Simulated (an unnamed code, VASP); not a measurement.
# Cross-check of BP between VASP and the unnamed code, part 2 of 3

One calculation is typed for both programs; each brings its own data sets. How far apart do they land? The cell is taken from a series of runs on this material, whose earlier steps may have relaxed, scaled, displaced or heated it; both programs get it as it stands.

VASP 6.6.1 and the unnamed code.

So far: The starting structure; the unnamed code: zone-centre phonons, LDA.

## Step 3: VASP: zone-centre phonons, LDA

Level of this step: LDA; plane waves and PAW (B, P) (VASP).

The same cell, functional (in two slightly different forms) and mesh now go to VASP, with its own data sets.

Lines of VASP's logs that name or quote its potential files are left out.

The input, INCAR:

```
SYSTEM = BP
PREC = Accurate
ENCUT = 500
EDIFF = 1E-08
NELM = 120
ISMEAR = 0
SIGMA = 0.01
LREAL = .FALSE.
ALGO = Normal
GGA = CA
NBANDS = 14
LORBIT = 11
LWAVE = .FALSE.
LCHARG = .FALSE.
ISIF = 2
IBRION = 8
LEPSILON = .TRUE.
LASPH = .TRUE.
GGA_COMPAT = .FALSE.
EFERMI = MIDGAP
KPAR = 2
```

The input, POSCAR:

```
BP
1.0
    3.1572163021      0.0000000000      0.0000000000
   -1.5786081511      2.7342295229      0.0000000000
    0.0000000000      0.0000000000      5.2385787340
B P
2 2
Direct
    0.6666666667      0.3333333333      0.5004594151
    0.3333333333      0.6666666667      0.0004594151
    0.6666666667      0.3333333333      0.8745405849
    0.3333333333      0.6666666667      0.3745405849
```

The input, KPOINTS:

```
Automatic mesh
0
Gamma
9 9 4
0 0 0
```

Potentials, in the order of the species: B and P (LDA family, release 64).

On the command line:

```console
> mpirun -np 2 vasp_std
```

What it wrote:

```text
[banner, memory and clock lines left out]
running    2 mpi-ranks, on    1 nodes
 distrk:  each k-point on    1 cores,    2 groups
 distr:  one band on    1 cores,    1 groups

 POSCAR found type information on POSCAR B P
 POSCAR found :  2 types and       4 ions
 LDA part: xc-table for (Slater(with rela. corr.)+CA(PZ))
 , standard interpolation
 POSCAR, INCAR and KPOINTS ok, starting setup
 FFT: planning ... GRIDC
 FFT: planning ... GRID_SOFT
 FFT: planning ... GRID
 WAVECAR not read
 entering main loop
       N       E                     dE             d eps       ncg     rms          rms(c)
DAV:   1     0.332381950679E+02    0.33238E+02   -0.68720E+03  1008   0.977E+02
DAV:   2    -0.280246520807E+02   -0.61263E+02   -0.55982E+02  1406   0.170E+02
DAV:   3    -0.305422203331E+02   -0.25176E+01   -0.24994E+01  1400   0.325E+01
DAV:   4    -0.305639440051E+02   -0.21724E-01   -0.21720E-01  1182   0.364E+00
DAV:   5    -0.305642452671E+02   -0.30126E-03   -0.30124E-03  1388   0.392E-01    0.109E+01
DAV:   6    -0.290308876085E+02    0.15334E+01   -0.20460E+00  1164   0.891E+00    0.586E+00
DAV:   7    -0.287819274465E+02    0.24896E+00   -0.51333E-01  1290   0.437E+00    0.162E+00
DAV:   8    -0.287594429032E+02    0.22485E-01   -0.50131E-02  1224   0.150E+00    0.315E-01
DAV:   9    -0.287593785461E+02    0.64357E-04   -0.23995E-03  1320   0.347E-01    0.130E-01
DAV:  10    -0.287593797200E+02   -0.11739E-05   -0.16852E-04  1194   0.857E-02    0.380E-02
DAV:  11    -0.287593858403E+02   -0.61203E-05   -0.14001E-05  1248   0.244E-02    0.406E-02
DAV:  12    -0.287593846934E+02    0.11469E-05   -0.44034E-06  1146   0.119E-02    0.439E-03
DAV:  13    -0.287593847763E+02   -0.82928E-07   -0.35544E-07  1350   0.387E-03    0.667E-03
DAV:  14    -0.287593847540E+02    0.22285E-07   -0.42388E-08  1152   0.135E-03    0.199E-03
DAV:  15    -0.287593847540E+02    0.18417E-10   -0.15822E-08   744   0.743E-04
   1 F= -.28759385E+02 E0= -.28759385E+02  d E =0.000000E+00
 Linear response reoptimize wavefunctions to high precision
DAV:   1    -0.287593847534E+02    0.62073E-09   -0.12503E-09   852   0.311E-04
DAV:   2    -0.287593847534E+02   -0.45475E-11   -0.68389E-11   690   0.643E-05
 Linear response G [H, r] |phi>, progress :
  Direction:   1
       N       E                     dE             d eps       ncg     rms
RMM:   1    -0.729338177103E+02   -0.72934E+02   -0.13692E+01  2607   0.642E+01
RMM:   2    -0.504496400508E+02    0.22484E+02   -0.68021E+00  1674   0.179E+01
RMM:   3    -0.504908408908E+02   -0.41201E-01   -0.10191E-01  1794   0.208E+00
RMM:   4    -0.504916943395E+02   -0.85345E-03   -0.24336E-03  1864   0.303E-01
RMM:   5    -0.504917174312E+02   -0.23092E-04   -0.11698E-04  1906   0.490E-02
RMM:   6    -0.504917155611E+02    0.18701E-05   -0.38820E-06  1942   0.101E-02
RMM:   7    -0.504917152538E+02    0.30728E-06    0.37364E-06  1937   0.313E-03
RMM:   8    -0.504917147694E+02    0.48441E-06    0.17019E-05  1781   0.185E-03
RMM:   9    -0.504917151704E+02   -0.40106E-06   -0.66945E-06  1501   0.163E-03
RMM:  10    -0.504917155143E+02   -0.34390E-06   -0.33273E-04  1300   0.158E-03
RMM:  11    -0.504917154784E+02    0.35956E-07   -0.90169E-04  1231   0.158E-03
RMM:  12    -0.504917155141E+02   -0.35677E-07   -0.86056E-04  1148   0.157E-03
 Linear response G [H, r] |phi>, progress :
  Direction:   2
       N       E                     dE             d eps       ncg     rms
RMM:   1    -0.865084054643E+02   -0.86508E+02   -0.20415E+02  2502   0.608E+01
RMM:   2    -0.660962822726E+02    0.20412E+02   -0.52447E+00  1664   0.158E+01
RMM:   3    -0.661225636078E+02   -0.26281E-01   -0.75389E-02  1773   0.172E+00
RMM:   4    -0.661225039333E+02    0.59675E-04   -0.14120E-03  1851   0.237E-01
RMM:   5    -0.661225123500E+02   -0.84167E-05   -0.40391E-05  1884   0.359E-02
RMM:   6    -0.661225132338E+02   -0.88382E-06   -0.21966E-06  1909   0.711E-03
RMM:   7    -0.661225134011E+02   -0.16737E-06    0.28512E-07  1906   0.228E-03
RMM:   8    -0.661225135537E+02   -0.15255E-06    0.14394E-05  1666   0.146E-03
RMM:   9    -0.661225135278E+02    0.25853E-07    0.38854E-06  1409   0.133E-03
RMM:  10    -0.661225135520E+02   -0.24145E-07    0.22606E-05  1210   0.132E-03
RMM:  11    -0.661225135398E+02    0.12199E-07    0.85485E-05  1148   0.131E-03
RMM:  12    -0.661225135411E+02   -0.13293E-08    0.50492E-05  1036   0.130E-03
 Linear response G [H, r] |phi>, progress :
  Direction:   3
       N       E                     dE             d eps       ncg     rms
RMM:   1    -0.100155279859E+03   -0.10016E+03   -0.23752E+02  2512   0.643E+01
RMM:   2    -0.578472246557E+02    0.42308E+02   -0.75270E+00  1668   0.168E+01
RMM:   3    -0.578714067119E+02   -0.24182E-01   -0.88593E-02  1711   0.187E+00
RMM:   4    -0.578729514477E+02   -0.15447E-02   -0.14470E-03  1770   0.241E-01
RMM:   5    -0.578730014154E+02   -0.49968E-04   -0.31176E-05  1771   0.384E-02
[...]
dielectric tensor                  component  3 :    -1.157    -0.770     9.849
 Linear response to external field, progress :
  Direction:   1
       N       E                     dE             d eps       ncg     rms          rms(c)
RMM:   1    -0.104201431456E+01   -0.10420E+01   -0.46300E+00  5453   0.422E+00
RMM:   2    -0.108070794935E+01   -0.38694E-01   -0.14988E-02  4428   0.678E-01    0.170E+00
[...]
RMM:   6    -0.110647526040E+01   -0.65123E-03   -0.15072E-05  1750   0.248E-02    0.905E-03
RMM:   7    -0.110657077163E+01   -0.95511E-04   -0.66149E-07  1742   0.453E-03    0.224E-03
RMM:   8    -0.110662925422E+01   -0.58483E-04   -0.18061E-07  1798   0.187E-03    0.337E-04
RMM:   9    -0.110663288687E+01   -0.36326E-05   -0.29655E-08  1796   0.462E-04    0.750E-05
RMM:  10    -0.110663356421E+01   -0.67734E-06    0.20782E-08  1551   0.165E-04    0.205E-05
RMM:  11    -0.110663399055E+01   -0.42634E-06   -0.25227E-08   840   0.995E-05    0.567E-06
 change of polarisation eV/A/(eV/A) component  3 :    -0.285    -0.189     2.100
 dielectric tensor                  component  3 :    -1.139    -0.755     9.402
 Linear response DOF=           4
 Linear response progress:
  Degree of freedom:   1/  4
       N       E                     dE             d eps       ncg     rms          rms(c)
RMM:   1    -0.480358985239E-01   -0.48036E-01   -0.42893E-03 11567   0.120E+00
RMM:   2    -0.435393359356E-01    0.44966E-02   -0.15985E-03  7435   0.266E-01    0.164E-01
RMM:   3    -0.434560769708E-01    0.83259E-04   -0.62394E-04  7487   0.112E-01    0.858E-02
RMM:   4    -0.438805022348E-01   -0.42443E-03   -0.52430E-04  7311   0.104E-01    0.108E-02
RMM:   5    -0.438335363596E-01    0.46966E-04    0.37332E-06  7937   0.173E-02    0.206E-03
RMM:   6    -0.438442164749E-01   -0.10680E-04    0.90159E-07  7986   0.292E-03    0.101E-03
RMM:   7    -0.438389349758E-01    0.52815E-05   -0.81458E-07  8202   0.111E-03    0.138E-04
RMM:   8    -0.438404802317E-01   -0.15453E-05   -0.44731E-07  8263   0.299E-04    0.696E-05
RMM:   9    -0.438401828674E-01    0.29736E-06    0.10069E-07  8325   0.100E-04    0.123E-05
RMM:  10    -0.438401674504E-01    0.15417E-07   -0.60005E-08  8464   0.410E-05    0.308E-06
RMM:  11    -0.438401591577E-01    0.82927E-08    0.19701E-08  8051   0.291E-05    0.606E-07
 first order change of Fermi-energy   0.12800E+01
 force on displaced ion       1 direction 1 : -19.271   0.001   0.000
 Born effective charge ion    1 direction 1 :  -0.666   0.000   0.000
 Linear response progress:
  Degree of freedom:   2/  4
       N       E                     dE             d eps       ncg     rms          rms(c)
RMM:   1    -0.528963434441E-01   -0.52896E-01    0.29821E-02  3012   0.129E+00
RMM:   2    -0.491622787711E-01    0.37341E-02   -0.12778E-03  1943   0.318E-01    0.180E-01
RMM:   3    -0.488940747958E-01    0.26820E-03   -0.81886E-04  1940   0.140E-01    0.924E-02
RMM:   4    -0.490995728379E-01   -0.20550E-03   -0.13080E-04  2016   0.651E-02    0.347E-02
RMM:   5    -0.492201576908E-01   -0.12058E-03   -0.37670E-05  1986   0.257E-02    0.596E-03
RMM:   6    -0.492220876656E-01   -0.19300E-05   -0.10013E-05  2059   0.576E-03    0.136E-03
RMM:   7    -0.492122198279E-01    0.98678E-05   -0.28871E-06  2013   0.189E-03    0.491E-04
RMM:   8    -0.492127492824E-01   -0.52945E-06    0.64697E-07  2125   0.506E-04    0.953E-05
RMM:   9    -0.492130185856E-01   -0.26930E-06    0.19418E-07  2201   0.144E-04    0.398E-05
RMM:  10    -0.492130043316E-01    0.14254E-07   -0.91688E-08  2137   0.636E-05    0.730E-06
RMM:  11    -0.492130385832E-01   -0.34252E-07    0.23649E-08  2177   0.411E-05    0.258E-06
RMM:  12    -0.492130296488E-01    0.89344E-08    0.60388E-09  2026   0.365E-05    0.656E-07
 first order change of Fermi-energy  -0.97101E-01
 force on displaced ion       1 direction 3 :  -0.000   0.000 -21.516
 Born effective charge ion    1 direction 3 :   0.000  -0.000  -0.646
 Linear response progress:
  Degree of freedom:   3/  4
       N       E                     dE             d eps       ncg     rms          rms(c)
RMM:   1    -0.465216057690E-01   -0.46522E-01   -0.49214E-03 11024   0.147E+00
RMM:   2    -0.420092763127E-01    0.45123E-02   -0.22017E-03  7396   0.266E-01    0.153E-01
RMM:   3    -0.419939090984E-01    0.15367E-04   -0.23786E-04  7762   0.503E-02    0.864E-02
RMM:   4    -0.422667658813E-01   -0.27286E-03   -0.13909E-04  7477   0.433E-02    0.933E-03
RMM:   5    -0.422314961507E-01    0.35270E-04    0.24792E-05  8004   0.844E-03    0.461E-03
RMM:   6    -0.422260436688E-01    0.54525E-05    0.92064E-06  8174   0.153E-03    0.294E-03
RMM:   7    -0.422294494626E-01   -0.34058E-05   -0.18252E-06  8060   0.700E-04    0.316E-04
RMM:   8    -0.422282441489E-01    0.12053E-05    0.35617E-07  8312   0.193E-04    0.808E-05
RMM:   9    -0.422279127555E-01    0.33139E-06   -0.12972E-07  8177   0.953E-05    0.231E-05
RMM:  10    -0.422279311019E-01   -0.18346E-07   -0.26006E-08  8498   0.488E-05    0.335E-06
RMM:  11    -0.422279192935E-01    0.11808E-07    0.71444E-09  7956   0.372E-05    0.527E-07
RMM:  12    -0.422279166305E-01    0.26630E-08   -0.17791E-08  5888   0.348E-05    0.353E-07
 first order change of Fermi-energy   0.14081E+01
 force on displaced ion       3 direction 1 : -20.053  -0.004   0.000
 Born effective charge ion    3 direction 1 :   0.627   0.000   0.000
 Linear response progress:
  Degree of freedom:   4/  4
       N       E                     dE             d eps       ncg     rms          rms(c)
RMM:   1    -0.698743171730E-01   -0.69874E-01    0.41199E-02  2822   0.174E+00
RMM:   2    -0.636451905109E-01    0.62291E-02   -0.65460E-03  1922   0.372E-01    0.171E-01
RMM:   3    -0.630311562077E-01    0.61403E-03   -0.10616E-03  1978   0.122E-01    0.847E-02
RMM:   4    -0.629525705479E-01    0.78586E-04   -0.20502E-04  2066   0.464E-02    0.337E-02
RMM:   5    -0.629987838111E-01   -0.46213E-04   -0.18888E-04  2045   0.215E-02    0.486E-03
RMM:   6    -0.629934266545E-01    0.53572E-05   -0.30910E-05  2089   0.381E-03    0.186E-03
RMM:   7    -0.629918121263E-01    0.16145E-05   -0.11463E-05  2067   0.126E-03    0.517E-04
RMM:   8    -0.629906086057E-01    0.12035E-05    0.27774E-06  2129   0.484E-04    0.890E-05
RMM:   9    -0.629910021699E-01   -0.39356E-06    0.29464E-08  2183   0.118E-04    0.394E-05
RMM:  10    -0.629910488706E-01   -0.46701E-07   -0.40828E-07  2155   0.640E-05    0.580E-06
RMM:  11    -0.629910229641E-01    0.25906E-07   -0.21395E-07  2196   0.470E-05    0.310E-06
RMM:  12    -0.629910063997E-01    0.16564E-07   -0.20674E-08  1892   0.424E-05    0.553E-07
RMM:  13    -0.629910061720E-01    0.22773E-09    0.15413E-08  1225   0.411E-05    0.301E-07
 first order change of Fermi-energy   0.97126E-01
 force on displaced ion       3 direction 3 :  -0.000   0.000 -25.070
 Born effective charge ion    3 direction 3 :   0.000  -0.000   0.667
 Born effective charges drift removed
 Linear response finished
```

[end of part 2 of 3]

[Lines on the potential files, build, host, timing and source positions are cut from VASP's logs without a mark.]

[Logs are printed without paths, hosts, clocks, repeated set-up lines and the standing remarks that a program may print on its own settings, such as how far it seeks lower states.]

[Hosts, paths, dates, database ids (printed as entryN), source tags and the programs' standing remarks are cut or masked in the printed files.]

[VASP runs that did not converge can be left out without a line of their own.]
